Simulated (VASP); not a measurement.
# YS (Fm-3m) in VASP: a series of runs, part 2 of 2

VASP 6.6.1. The steps go on from the part before.

## 4. Single point, PBEsol

This run uses another cell than the first one, of 20.37 Å³/atom.

File INCAR:

```
SYSTEM = YS
PREC = Accurate
ENCUT = 520
EDIFF = 1E-6
ISMEAR = -1
SIGMA = 0.1
LREAL = .FALSE.
LASPH = .TRUE.
NELM = 80
ALGO = Normal
ISIF = 2
LWAVE = .FALSE.
LCHARG = .FALSE.
GGA = PS
NBANDS = 16
```

File KPOINTS:

```
regular mesh
0
G
  7 7 7
  0 0 0
```

File POSCAR:

```
YS
1.0
    0.0000000000      2.7310773372      2.7310773372
    2.7310773372      0.0000000000      2.7310773372
    2.7310773372      2.7310773372      0.0000000000
Y S
1 1
Direct
    0.5000000000      0.5000000000      0.5000000000
    0.0000000000      0.0000000000      0.0000000000
```

Potentials or basis: VASP PAW PBE potentials, release 64 (Y_sv, S).

Started as:

```sh
> cat potpaw_PBE.64/Y_sv/POTCAR potpaw_PBE.64/S/POTCAR > POTCAR
> mpirun -np 1 vasp_std > vasp.out
```

OUTCAR:

```text
SYSTEM = YS
   PREC = Accurate
   ENCUT = 520
   EDIFF = 1E-6
   ISMEAR = -1
   LREAL = .FALSE.
   LASPH = .TRUE.
   NELM = 80
   ISIF = 2
   GGA = PS

 ion  position               nearest neighbor table
   1  0.500  0.500  0.500-   2 2.73   2 2.73   2 2.73   2 2.73   2 2.73   2 2.73
   2  0.000  0.000  0.000-   1 2.73   1 2.73   1 2.73   1 2.73   1 2.73   1 2.73

  LATTYP: Found a face centered cubic cell.
 ALAT       =     5.4621546744

  Lattice vectors:

 A1 = (   0.0000000000,   2.7310773372,   2.7310773372)
 A2 = (   2.7310773372,   0.0000000000,   2.7310773372)
 A3 = (   2.7310773372,   2.7310773372,   0.0000000000)

Analysis of symmetry for initial positions (statically):
=====================================================================
 Subroutine PRICEL returns:
 Original cell was already a primitive cell.

 Routine SETGRP: Setting up the symmetry group for a
 face centered cubic supercell.

 Subroutine GETGRP returns: Found 48 space group operations
 (whereof 48 operations were pure point group operations)
 out of a pool of 48 trial point group operations.

The static configuration has the point symmetry O_h .

Analysis of symmetry for dynamics (positions and initial velocities):
=====================================================================
 Subroutine PRICEL returns:
 Original cell was already a primitive cell.

 Routine SETGRP: Setting up the symmetry group for a
 face centered cubic supercell.

 Subroutine GETGRP returns: Found 48 space group operations
 (whereof 48 operations were pure point group operations)
 out of a pool of 48 trial point group operations.

The dynamic configuration has the point symmetry O_h .

 Subroutine INISYM returns: Found 48 space group operations
 (whereof 48 operations are pure point group operations),
 and found     1 'primitive' translations

----------------------------------------------------------------------------------------

                                     Primitive cell

  volume of cell :      40.7410

  direct lattice vectors                    reciprocal lattice vectors
     0.000000000  2.731077337  2.731077337    -0.183077935  0.183077935  0.183077935
     2.731077337  0.000000000  2.731077337     0.183077935 -0.183077935  0.183077935
     2.731077337  2.731077337  0.000000000     0.183077935  0.183077935 -0.183077935

  length of vectors
     3.862326610  3.862326610  3.862326610     0.317100286  0.317100286  0.317100286

  position of ions in fractional coordinates (direct lattice)
     0.500000000  0.500000000  0.500000000
     0.000000000  0.000000000  0.000000000

  ion indices of the primitive-cell ions
   primitive index   ion index
                 1           1
                 2           2

----------------------------------------------------------------------------------------

 KPOINTS: regular mesh

Automatic generation of k-mesh.
 Grid dimensions read from file:
 generate k-points for:    7    7    7

 Generating k-lattice:

  Cartesian coordinates                     Fractional coordinates (reciprocal lattice)
    -0.026153991  0.026153991  0.026153991     0.142857143  0.000000000  0.000000000
     0.026153991 -0.026153991  0.026153991     0.000000000  0.142857143  0.000000000
     0.026153991  0.026153991 -0.026153991     0.000000000  0.000000000  0.142857143

  Length of vectors
     0.045300041  0.045300041  0.045300041

  Shift w.r.t. Gamma in fractional coordinates (k-lattice)
     0.000000000  0.000000000  0.000000000

 Subroutine IBZKPT returns following result:
 ===========================================

 Found     20 irreducible k-points:

 Following reciprocal coordinates:
            Coordinates               Weight
  0.000000  0.000000  0.000000      1.000000
  0.142857  0.000000  0.000000      8.000000
  0.285714  0.000000  0.000000      8.000000
  0.428571  0.000000  0.000000      8.000000
  0.142857  0.142857  0.000000      6.000000
  0.285714  0.142857  0.000000     24.000000
[... 12 lines left out ...]
 -0.428571  0.428571  0.142857     24.000000
 -0.285714  0.428571  0.142857     24.000000
   k-points           NKPTS =     20   k-points in BZ     NKDIM =     20   number of bands    NBANDS=     16
   number of dos      NEDOS =    301   number of ions     NIONS =      2
   total plane-waves  NPLWV =  27000
   dimension x,y,z NGX =    30 NGY =   30 NGZ =   30
   dimension x,y,z NGXF=    60 NGYF=   60 NGZF=   60
   ions per type =               1   1
   NGX,Y,Z   is equivalent  to a cutoff of  12.91, 12.91, 12.91 a.u.
   NGXF,Y,Z  is equivalent  to a cutoff of  25.83, 25.83, 25.83 a.u.
 SYSTEM =  YS
   PREC   = accura    normal or accurate (medium, high low for compatibility)
   ISTART =      0    job   : 0-new  1-cont  2-samecut
   ICHARG =      2    charge: 1-file 2-atom 10-const
   ISPIN  =      1    spin polarized calculation?
   LNONCOLLINEAR =      F non collinear calculations
   LSORBIT =      F    spin-orbit coupling
   LASPH  =      T    aspherical Exc in radial PAW
   ENCUT  =  520.0 eV  38.22 Ry    6.18 a.u.   7.18  7.18  7.18*2*pi/ulx,y,z
   NELM   =     80;   NELMIN=  2; NELMDL= -5     # of ELM steps
   EDIFF  = 0.1E-05   stopping-criterion for ELM
   LREAL  =      F    real-space projection
[... 7 lines left out ...]
   TEBEG  =    0.0;   TEEND  =   0.0 temperature during run
   PSTRESS=    0.0 pullay stress
   NELECT =      17.0000    total number of electrons
   NUPDOWN=      -1.0000    fix difference up-down
   EMIN   =  10.00;   EMAX   =-10.00  energy-range for DOS
   EFERMI =   0.00;   METHOD = LEGACY
   ISMEAR =    -1;   SIGMA  =   0.10  broadening in eV -4-tet -1-fermi 0-gaus
   EFERMI_NEDOS =   21; number of points for ismear=-14 and -15
   IALGO  =     38    algorithm
   IMIX   =      4    mixing-type and parameters
     AMIX     =   0.40;   BMIX     =  1.00
     AMIX_MAG =   1.60;   BMIX_MAG =  1.00
  volume/ion in A,a.u.               =      20.37       137.47
  Fermi-wavevector in a.u.,A,eV,Ry     =   1.223340  2.311777 20.361942  1.496561
  Thomas-Fermi vector in A             =   2.358454
   LORBIT       =      0    0 simple, 1 ext, 2 COOP (PROOUT), +10 PAW based schemes
   GGA     = PS    functional components
   LHFCALC =     F    Hartree Fock is set to
   AEXX    =    0.0000 exact exchange contribution
   IVDW    =     0    specifies the selected vdW correction
   LEPSILON=     F    determine dielectric tensor
   LRPA    =     F    only Hartree local field effects (RPA)
 non-spin polarized calculation
  energy-cutoff  :      520.00
  volume of cell :       40.74
 maximum number of plane-waves:      1117
 NGX is ok and might be reduce to    30
   NGX = 15   NGY = 15   NGZ = 15

 number of electron      17.0000000 magnetization

 Free energy of the ion-electron system (eV)
  ---------------------------------------------------
  ext. energy  EPLUGINS =         0.00000000
  ---------------------------------------------------
  free energy    TOTEN  =       -15.47997265 eV

  energy without entropy =      -15.44852831  energy(sigma->0) =      -15.46425048

 E-fermi :   6.9270     XC(G=0): -10.7481

 val. band max:        6.8383343657   @ k =   0.1429   0.0000   0.0000
 cond. band min:       7.0386449614   @ k =   0.4286   0.1429   0.0000
 fundamental gap:      0.2003105957
 Fermi energy:         6.9269610870

 k-point     1 :       0.0000    0.0000    0.0000
  band No.  band energies     occupation
      1     -36.3632      2.00000
      2     -16.3230      2.00000
      3     -16.3230      2.00000
      4     -16.3230      2.00000
      5      -8.2982      2.00000
      6       3.4557      2.00000
[... 8 lines left out ...]
     15      13.6243      0.00000
     16      19.6077      0.00000

 k-point     2 :       0.1429    0.0000    0.0000
  band No.  band energies     occupation
      1     -36.3571      2.00000
      2     -16.4191      2.00000
      3     -16.3296      2.00000
      4     -16.3296      2.00000
      5      -8.0602      2.00000
      6       2.4275      2.00000
[... 8 lines left out ...]
     15      14.5354      0.00000
     16      17.9759      0.00000
[... 311 lines left out ...]
      5      -7.4427      2.00000
      6       1.1447      2.00000
[... 8 lines left out ...]
     15      14.2347      0.00000
     16      16.0041      0.00000

 k-point    20 :      -0.2857    0.4286    0.1429
  band No.  band energies     occupation
      1     -36.3216      2.00000
      2     -16.5832      2.00000
      3     -16.5764      2.00000
      4     -16.4489      2.00000
      5      -7.3256      2.00000
      6       1.1067      2.00000
[... 8 lines left out ...]
     15      14.6867      0.00000
     16      15.1149      0.00000

------------------------ aborting loop because EDIFF is reached ----------------------------------------

  FORCE on cell =-STRESS in cart. coord.  units (eV):
  Direction    XX          YY          ZZ          XY          YZ          ZX
  --------------------------------------------------------------------------------------
  -------------------------------------------------------------------------------------
  Total       -0.0126550     -0.0126550     -0.0126550      0.0000000      0.0000000     -0.0000000
  in kB       -0.4976690     -0.4976690     -0.4976690      0.0000000      0.0000000     -0.0000000
  external PRESSURE =      -0.4976690 kB  Pullay stress =       0.0000000 kB

 VOLUME and BASIS-vectors are now :
 -----------------------------------------------------------------------------
  energy-cutoff  :      520.00
  volume of cell :       40.74
      direct lattice vectors                 reciprocal lattice vectors
     0.000000000  2.731077337  2.731077337    -0.183077935  0.183077935  0.183077935
     2.731077337  0.000000000  2.731077337     0.183077935 -0.183077935  0.183077935
     2.731077337  2.731077337  0.000000000     0.183077935  0.183077935 -0.183077935

 POSITION                                       TOTAL-FORCE (eV/Angst)
 -----------------------------------------------------------------------------------
      2.73108      2.73108      2.73108        -0.000000     -0.000000     -0.000000
      0.00000      0.00000      0.00000         0.000000      0.000000      0.000000
 -----------------------------------------------------------------------------------
    total drift:                                0.000000     -0.000000      0.000000

  FREE ENERGIE OF THE ION-ELECTRON SYSTEM (eV)
  ---------------------------------------------------
  free  energy   TOTEN  =       -15.4799726523 eV

  energy  without entropy=      -15.4485283063  energy(sigma->0) =      -15.46425048
```

OSZICAR:

```text
N       E                     dE             d eps       ncg     rms          rms(c)
DAV:   1     0.555674578871E+02    0.55567E+02   -0.77616E+03   640   0.956E+02
DAV:   2    -0.123447004669E+02   -0.67912E+02   -0.64650E+02   880   0.214E+02
DAV:   3    -0.161175037960E+02   -0.37728E+01   -0.37492E+01   936   0.366E+01
DAV:   4    -0.162264634598E+02   -0.10896E+00   -0.10890E+00   856   0.569E+00
DAV:   5    -0.162288579103E+02   -0.23945E-02   -0.23944E-02   880   0.649E-01    0.277E+01
DAV:   6    -0.155440404198E+02    0.68482E+00   -0.91080E-01   720   0.617E+00    0.201E+01
DAV:   7    -0.154932417708E+02    0.50799E-01   -0.42368E-01   944   0.415E+00    0.593E+00
DAV:   8    -0.154807325862E+02    0.12509E-01   -0.86210E-02   752   0.188E+00    0.487E-01
DAV:   9    -0.154800441043E+02    0.68848E-03   -0.60787E-03   744   0.532E-01    0.213E-01
DAV:  10    -0.154799776810E+02    0.66423E-04   -0.28692E-04   800   0.139E-01    0.138E-01
DAV:  11    -0.154799789400E+02   -0.12590E-05   -0.13817E-04   832   0.823E-02    0.111E-01
DAV:  12    -0.154799725235E+02    0.64165E-05   -0.28720E-05   768   0.407E-02    0.278E-02
DAV:  13    -0.154799726523E+02   -0.12880E-06   -0.15196E-06   552   0.953E-03
   1 F= -.15479973E+02 E0= -.15464250E+02  d E =-.314443E-01
```

stdout:

```text
POSCAR found type information on POSCAR Y S
 POSCAR found :  2 types and       2 ions
 scaLAPACK will be used
 -----------------------------------------------------------------------------
|                                                                             |
|                                                                             |
|     You enforced a specific xc type in the INCAR file but a different       |
|     I HOPE YOU KNOW WHAT YOU ARE DOING!                                     |
|                                                                             |
 -----------------------------------------------------------------------------

 LDA part: xc-table for (Slater+PW92), standard interpolation
 POSCAR, INCAR and KPOINTS ok, starting setup
 FFT: planning ... GRIDC
 FFT: planning ... GRID_SOFT
 FFT: planning ... GRID
 WAVECAR not read
 entering main loop
```

It took 10 s on 1 thread of AMD EPYC 9R45 (Zen 5), shared host; peak memory 0.16 GiB.

What came out:

- Free energy: -15.4800 eV
- Pressure: 0.0 GPa
- Band gap on the k mesh: zero (an odd number of electrons rules out a gap without spin polarisation)

Caveat: the PAW data sets were made with another functional, which shifts forces and pressure a little.

## 5. Overview

```tsv
level	potentials or basis	cell	gap on the mesh (eV)	pressure (GPa)
LDA	VASP PAW LDA potentials, release 64 (Y_sv, S)	a = 3.832 Å, angles 60.0°, 2 atoms	none	0.1
BLYP+D3(BJ)	VASP PAW PBE potentials, release 64 (Y_sv, S)	a = 3.872 Å, angles 60.0°, 2 atoms	none	0.0
PBEsol	VASP PAW PBE potentials, release 64 (Y_sv, S)	a = 3.862 Å, angles 60.0°, 2 atoms	none	0.0
```

Alike in all rows: task single point; no spin polarisation; k mesh 7 × 7 × 7; cutoff (eV) 520; smearing fermi-dirac 0.1 eV.

Caveats: the PAW data sets were made with another functional, which shifts forces and pressure a little (at least some runs).

Total energies depend on the potentials used, so only differences within one code and one set of settings carry meaning.

The gap in the log of VASP goes by the Fermi energy; the results here count the filled bands.